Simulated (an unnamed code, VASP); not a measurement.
## CaS (Oldhamite): VASP beside the unnamed code

Aim: how closely do two programs agree when they are given the same cell, functional and k mesh?

Main program and level: unnamed code; plane waves, with VASP 6.6.1 beside it; single point at PBEsol.

The database entry behind the starting cell differs from later determinations by our own check (0.1 to 0.3 % short, probably kX units), so it need not match the best structure at ambient conditions.

## (1) Set-up

Symmetry: Fm-3m, No. 225, cubic system. The conventional cell has a = 5.686 Å, b = 5.686 Å, c = 5.686 Å, α = 90.00°, β = 90.00°, γ = 90.00°. Nearest to Ca lie 6 S at 2.84 Å. Nearest to S lie 6 Ca at 2.84 Å. Farther neighbours and most contacts between anions are not listed.

As a file:

```cif
data_structure
_symmetry_space_group_name_H-M 'P 1'
_symmetry_Int_Tables_number 1
_cell_length_a 4.0206
_cell_length_b 4.0206
_cell_length_c 4.0206
_cell_angle_alpha 60.000
_cell_angle_beta 60.000
_cell_angle_gamma 60.000
_cell_volume 45.96
loop_
_atom_site_label
_atom_site_type_symbol
_atom_site_fract_x
_atom_site_fract_y
_atom_site_fract_z
_atom_site_occupancy
Ca1 Ca 0.00000 0.00000 0.00000 1
S2 S 0.50000 0.50000 0.50000 1
```

## (2) VASP: single point, PBEsol

A single point gives forces, pressure and levels at one fixed geometry, so differences don't come from the geometry; what else differs is listed under the comparison.

Lines of VASP's logs that name or quote its potential files are left out.

Contents of INCAR:

```
SYSTEM = CaS
PREC = Accurate
ENCUT = 400
EDIFF = 1E-05
NELM = 100
ISMEAR = 0
SIGMA = 0.05
LREAL = .FALSE.
ALGO = Normal
GGA = PS
NBANDS = 14
LORBIT = 11
LWAVE = .FALSE.
LCHARG = .FALSE.
KPAR = 4
```

Contents of POSCAR:

```
CaS
1.0
    0.0000000000      2.8430000000      2.8430000000
    2.8430000000      0.0000000000      2.8430000000
    2.8430000000      2.8430000000      0.0000000000
Ca S
1 1
Direct
    0.0000000000      0.0000000000      0.0000000000
    0.5000000000      0.5000000000      0.5000000000
```

Contents of KPOINTS:

```
Automatic mesh
0
Gamma
6 6 6
0 0 0
```

The projector-augmented-wave data sets are Ca_sv and S (PBE family, release 64).

Launch:

```console
$ mpirun -np 4 vasp_std
```

Numbers of over 12 decimals in the logs are rounded to 6 here.

The log of the run:

```text
[banner, memory and clock lines left out]
running    4 mpi-ranks, on    1 nodes
 distrk:  each k-point on    1 cores,    4 groups
 distr:  one band on    1 cores,    1 groups

 POSCAR found type information on POSCAR CaS
 POSCAR found :  2 types and       2 ions
|                                                                             |
|               ----> ADVICE to this user running VASP <----                  |
|                                                                             |
|     You enforced a specific xc type in the INCAR file but a different       |
|     [... a line on the potential file left out ...]
|     I HOPE YOU KNOW WHAT YOU ARE DOING!                                     |
|                                                                             |

 LDA part: xc-table for (Slater+PW92), standard interpolation
 POSCAR, INCAR and KPOINTS ok, starting setup
 FFT: planning ... GRIDC
 FFT: planning ... GRID_SOFT
 FFT: planning ... GRID
 WAVECAR not read
 entering main loop
       N       E                     dE             d eps       ncg     rms          rms(c)
DAV:   1     0.904124258121E+02    0.90412E+02   -0.66037E+03   448   0.880E+02
DAV:   2    -0.689769010901E+01   -0.97310E+02   -0.93044E+02   550   0.230E+02
DAV:   3    -0.109227123351E+02   -0.40250E+01   -0.39990E+01   580   0.466E+01
DAV:   4    -0.111396332724E+02   -0.21692E+00   -0.21674E+00   690   0.963E+00
DAV:   5    -0.111410830163E+02   -0.14497E-02   -0.14497E-02   550   0.893E-01    0.486E+00
DAV:   6    -0.109222164211E+02    0.21887E+00   -0.39674E-01   526   0.330E+00    0.313E+00
DAV:   7    -0.109083448839E+02    0.13872E-01   -0.94469E-02   620   0.197E+00    0.145E+00
DAV:   8    -0.109098204755E+02   -0.14756E-02   -0.13095E-02   520   0.991E-01    0.161E-01
DAV:   9    -0.109096828758E+02    0.13760E-03   -0.89941E-04   572   0.260E-01    0.751E-02
DAV:  10    -0.109098115548E+02   -0.12868E-03   -0.18153E-04   634   0.981E-02    0.167E-02
DAV:  11    -0.109098207213E+02   -0.91665E-05   -0.27670E-05   500   0.541E-02
   1 F= -.10909821E+02 E0= -.10909821E+02  d E =-.898814E-11
```

From OUTCAR (step 2):

```text
ion  position               nearest neighbor table
   1  0.000  0.000  0.000-   2 2.84   2 2.84   2 2.84   2 2.84   2 2.84   2 2.84
   2  0.500  0.500  0.500-   1 2.84   1 2.84   1 2.84   1 2.84   1 2.84   1 2.84

  LATTYP: Found a face centered cubic cell.
 ALAT       =     5.6860000000

 Subroutine GETGRP returns: Found 48 space group operations
 (whereof 48 operations were pure point group operations)

The static configuration has the point symmetry O_h .

 Found     16 irreducible k-points:

   k-points           NKPTS =     16   k-points in BZ     NKDIM =     16   number of bands    NBANDS=     14

   dimension x,y,z NGX =    28 NGY =   28 NGZ =   28
   dimension x,y,z NGXF=    56 NGYF=   56 NGZF=   56

   ENCUT  =  400.0 eV  29.40 Ry    5.42 a.u.   6.56  6.56  6.56*2*pi/ulx,y,z

   NELECT =      16.0000    total number of electrons

 k-points in reciprocal lattice and weights: Automatic mesh
   0.00000000  0.00000000  0.00000000       0.005
   0.16666667  0.00000000  0.00000000       0.037
   0.33333333  0.00000000  0.00000000       0.037
   0.50000000  0.00000000  0.00000000       0.019
   0.16666667  0.16666667  0.00000000       0.028
   0.33333333  0.16666667  0.00000000       0.111
   0.50000000  0.16666667  0.00000000       0.111
  -0.33333333  0.16666667  0.00000000       0.111
  -0.16666667  0.16666667  0.00000000       0.056
[...]
-0.33333333  0.33333333  0.16666667       0.111
  -0.33333333  0.50000000  0.16666667       0.056

 average (electrostatic) potential at core
       1 -45.0833       2 -86.8786

 E-fermi :   2.8928

 k-point     1 :       0.0000    0.0000    0.0000
  band No.  band energies     occupation
    ...
      4     -17.3584      2.00000
      5      -8.6631      2.00000
      6       2.6831      2.00000
      7       2.6831      2.00000
      8       2.6831      2.00000
      9       6.6802      0.00000
     10       6.7686      0.00000
     11       6.7686      0.00000
     12       6.7686      0.00000
     13       7.4017      0.00000
    ...

 k-point     2 :       0.1667    0.0000    0.0000
  band No.  band energies     occupation
    ...
      4     -17.3619      2.00000
      5      -8.4706      2.00000
      6       1.6026      2.00000
      7       2.3040      2.00000
      8       2.3040      2.00000
      9       6.7554      0.00000
     10       7.1672      0.00000
     11       7.1672      0.00000
     12       7.9514      0.00000
     13       8.1169      0.00000
    ...

 k-point     3 :       0.3333    0.0000    0.0000
  band No.  band energies     occupation
    ...
      4     -17.3689      2.00000
      5      -8.0527      2.00000
      6       0.1234      2.00000
      7       1.7296      2.00000
      8       1.7296      2.00000
      9       7.1023      0.00000
     10       8.1193      0.00000
     11       8.1193      0.00000
     12       9.2768      0.00000
     13       9.6537      0.00000
    ...

  Total       -0.4023539     -0.4023539     -0.4023539      0.0000000      0.0000000     -0.0000000
  in kB      -14.0267874    -14.0267874    -14.0267874      0.0000000      0.0000000     -0.0000000
  external PRESSURE =     -14.0267874 kB  Pullay stress =       0.0000000 kB

  energy-cutoff  :      400.00
  volume of cell :       45.96
      direct lattice vectors                 reciprocal lattice vectors
     0.000000000  2.843000000  2.843000000    -0.175870559  0.175870559  0.175870559
     2.843000000  0.000000000  2.843000000     0.175870559 -0.175870559  0.175870559
     2.843000000  2.843000000  0.000000000     0.175870559  0.175870559 -0.175870559

 POSITION                                       TOTAL-FORCE (eV/Angst)
 -----------------------------------------------------------------------------------
      0.00000      0.00000      0.00000         0.000000      0.000000      0.000000
      2.84300      2.84300      2.84300        -0.000000     -0.000000     -0.000000
 -----------------------------------------------------------------------------------
    total drift:                                0.000000      0.000000      0.000000

  FREE ENERGIE OF THE ION-ELECTRON SYSTEM (eV)
  ---------------------------------------------------
  free  energy   TOTEN  =       -10.9098207213 eV

  energy  without entropy=      -10.9098207213  energy(sigma->0) =      -10.90982072

 total charge
# of ion       s       p       d       tot
------------------------------------------
    1        2.033   5.855   0.247   8.134
    2        1.309   2.448   0.000   3.757
--------------------------------------------------
tot          3.342   8.303   0.247  11.891

[... 3 further parts left out ...]
```

The run ends at a pressure of -1.40 GPa.

## (3) the unnamed code: single point, PBEsol

The unnamed code runs on its default PAW (the set named soft_2) files.

The same cell, functional, mesh and smearing now go to the unnamed code, which takes its cutoff from its data sets.

Contents of input.yaml:

```yaml
crystal:
  lattice:
    - [0.0, 2.843, 2.843]
    - [2.843, 0.0, 2.843]
    - [2.843, 2.843, 0.0]
  atoms:
    - { symbol: Ca, position: [0.0, 0.0, 0.0] }
    - { symbol: S, position: [0.5, 0.5, 0.5] }
hamiltonian:
  xc: pbesol
  pseudopotentials: { kind: paw }
kpoints:
  mp_grid: { grid: [6, 6, 6] }
scf:
  occupations: { method: gaussian, width: 0.05 }
  n_extra_bands: 4
output:
  forces: true
  stress: true
  eigenvalues: true
```

Launch:

```console
$ dft run input.yaml --threads 2 --pin off --max-ram 4608MiB --backend cpu --events-out ev --progress --plain --runs-dir out
```

The log of the run:

```text
scf.n_extra_bands = 4 over 8 filled bands (N_el = 16.0): the run solves 12 bands
Engine: dft, aarch64-unknown-linux-gnu
Pseudopotentials: kind: paw
Pseudopotential: Ca, paw, valence charge 10, recommended cutoff 420 eV (normal), Ca.paw
Pseudopotential: S, paw, valence charge 6, recommended cutoff 420 eV (normal), S.paw
Functional definition: PBEsol
  exchange = pbesol_x
  correlation = pbesol_c
Crystal: 2 atoms, lattice volume = 45.958 Å³
Basis set: ecut = 420 eV, 893 PW (Γ), exchange–correlation on 54×54×54 points (8 copies of the dense FFT grid, shifted against one another)
Bands: 12, of which v1, the nominal top of the filled ones, is band 8 counted from 1 (7 counted from 0)
Symmetry: 48 space group operations
Space group: Fm-3m (ITA 225), of the structure as read, at distance tolerance 3.6e-5 Å
k-points: 16 of 216
Non-local potential: Ca, projectors of the file, l = 0: 3, l = 1: 2, l = 2: 2
Non-local potential: S, projectors of the file, l = 0: 2, l = 1: 2, l = 2: 2
PAW form: soft (Blöchl's): semilocal exchange-correlation on the pseudo side does not see the compensation charge
PAW frozen core: Ca, regenerated for the run's functional, and the local potential with it (the file was generated under x = pbe(κ = 0.804, μ = 0.219515), c = pbe(β = 0.066725))
PAW frozen core: S, regenerated for the run's functional, and the local potential with it (the file was generated under x = pbe(κ = 0.804, μ = 0.219515), c = pbe(β = 0.066725))
PAW one-centre angular grid: Ca, 110 points (default); XC on 64 Gauss nodes
PAW one-centre angular grid: S, 110 points (default); XC on 64 Gauss nodes
Initial density: superposition of atomic densities (neutral atoms: chi_scale 0, normalization atom), corrected by the library's trained network
Initial wavefunctions: pseudopotential atomic-orbital guess
Functional: x = pbesol(κ = 0.804, μ = 0.123457), c = pbesol(β = 0.046)
SCF iter   1: F=—  HF=-2683.050700 eV  |F-HF|=—  |Δ(HF+E_count)|=         —  Δρ=4.19e-3  dr2=1.31e-2  ethr=1.77e-3  ⟨swp⟩=6.8  Hψ=1310  notcnv=0
preconditioner: auto → none  [insulator: Δε(μ)=2.141 eV  Ē_g=16.198 eV  σ=0.050 eV  W_gap=1.00  n_scr=14 (ndim 8)  ℏωp=20.5 eV  f_vac=0.000  D(μ)=0.00/eV (n_scr^D=0)  ε∞_Penn≈2.6]
SCF iter   2: F=—  HF=-2683.046693 eV  |F-HF|=—  |Δ(HF+E_count)|=   4.01e-3  Δρ=1.25e-3  dr2=5.06e-4  ethr=8.19e-5  ⟨swp⟩=2.1  Hψ=428  notcnv=0
SCF iter   3: F=—  HF=-2683.046606 eV  |F-HF|=—  |Δ(HF+E_count)|=   8.64e-5  Δρ=5.18e-4  dr2=9.49e-5  ethr=3.16e-6  ⟨swp⟩=2.4  Hψ=303  notcnv=0
SCF iter   4: F=—  HF=-2683.046633 eV  |F-HF|=—  |Δ(HF+E_count)|=   2.71e-5  Δρ=1.61e-4  dr2=6.38e-6  ethr=5.93e-7  ⟨swp⟩=1.9  Hψ=217  notcnv=0
iter 5 did not close the SCF: its close was put off for the readings that it lacked (scf_convergence_deferred on its scf_iter line)
SCF iter   5: F=-2683.046635 eV  HF=-2683.046635 eV  |F-HF|=2.65e-8  |Δ(HF+E_count)|=   1.83e-6  Δρ=1.17e-5  dr2=5.03e-8  ethr=3.99e-8  ⟨swp⟩=2.5  Hψ=276  notcnv=0
SCF iter   6: F=-2683.046635 eV  HF=-2683.046635 eV  |F-HF|=3.09e-10  |Δ(HF+E_count)|=   3.90e-8  Δρ=1.72e-6  dr2=1.00e-9  ethr=3.14e-10  ⟨swp⟩=2.3  Hψ=669  notcnv=0
SCF 1 converged in 6 iterations: F = -2683.046635 eV  dr2 = 1.00e-9
  greatest PAW one-centre occupation: 0.995 electrons in one spin orbital (limit 2), on the Ca atom at site 0 (counted from 0), in its partial waves of l = 0
SCF converged after 6 iterations
Free energy (F): -2683.046635 eV
Harris-Foulkes:  -2683.046635 eV  (|F-HF|=3.09e-10)
Internal energy: -2683.046635 eV  (E = F + TS)
E sigma→0 (E₀):  -2683.046635 eV
Fermi energy:    7.049631 eV
--- Per-component energies (eV) ---
  E_band       = -134.170535
  E_kinetic    = 385.699621
  E_local      = -821.382085  (includes V_loc(G=0)·N_el)
  E_nonlocal   = 92.836200
  E_hartree    = 268.872600
  E_xc         = -233.145091
  E_vxc        = -259.279085  (∫ρ·V_xc dr)
  E_paw        = -1420.974529  (= ΣΔE_a)
  E_vpaw       = -69.790227  (= ΣTr[D̂ρ^β])
  E_aug_tail   = -0.000004  (compensation charges beyond the density's cutoff)
  E_ewald      = -955.134092
  E_core_change = 0.180744  (= ΣΔE_core)
  E_smearing   = -0.000000  (= −TS)
  E_closure    = -0.000000  (closes the sum)
  Σ components = -2683.046635   (vs F -2683.046635, Δ=0.00e0)
--- Forces (eV/Å), atoms counted from 1 ---
  atom   1  Ca    -0.00000000     0.00000000     0.00000000
  atom   2  S      0.00000000     0.00000000    -0.00000000
  max |Σ_I F_I| component: 3.55e-30 eV/Å
--- Stress (GPa, compression-positive) ---
       -1.622427      -0.000000      -0.000000
        0.000000      -1.622427       0.000000
        0.000000       0.000000      -1.622427
  P = ⅓ Tr σ = -1.6224 GPa (-16.224 kbar)
--- Band table (eV; the first three rows and the last of 16) ---
  k-point 0: bands = [... 4 lower, -5.4034, 5.9360, 5.9360, 5.9360, 9.9386, 10.0213, 10.0213, 10.0213]
  k-point 1: bands = [... 4 lower, -5.2121, 4.8581, 5.5595, 5.5595, 10.0081, 10.4185, 10.4185, 11.2080]
  k-point 2: bands = [... 4 lower, -4.7967, 3.3819, 4.9883, 4.9883, 10.3517, 11.3695, 11.3695, 12.5307]
  k-point 15: bands = [... 4 lower, -4.6718, 3.8241, 4.4912, 4.5224, 9.5113, 11.7894, 11.8034, 12.4526]
```

The job ended after 0.42 s (2 threads of Arm Neoverse V2, shared host; peak memory 0.27 GiB; 0.73 s of CPU time).

The column dr2 measures how far the density is from self-consistency, as an energy; F and HF (Harris–Foulkes) agree once it is small.

The run ends at a pressure of -1.62 GPa.

## (4) Differences

Known differences besides the PAW data sets themselves: the cutoff is 420 eV in the unnamed code and 400 eV in VASP; the unnamed code makes its cores anew for this functional, VASP keeps those of its PBE data sets; VASP leaves aspherical gradient terms in its spheres out (LASPH is not set), the unnamed code keeps them. Total energies have different zeros and are not compared.

Both answers:

```tsv
quantity	unnamed code	VASP	difference
pressure (GPa)	-1.62	-1.40	-0.22
gap on the k mesh (eV)	2.227	2.222	+0.005
```

## (5) Results

```json
{
 "difference in gap on the k mesh (single point, PBEsol)": "0.0051 eV"
}
```

**Reading.** The difference in gap on the k mesh is 0.0051 eV (single point, PBEsol), within the 0.08 eV picked in this series as the mark of a large difference. Differences of this kind measure data sets and numerical settings, not the functional's error against experiment.

[Lines on the potential files, build, host, timing and source positions are cut from VASP's logs without a mark.]

[Logs are printed without paths, hosts, clocks, repeated set-up lines and the standing remarks that a program may print on its own settings, such as how far it seeks lower states.]

[Hosts, paths, dates, database ids (printed as entryN), source tags and the programs' standing remarks are cut or masked in the printed files.]
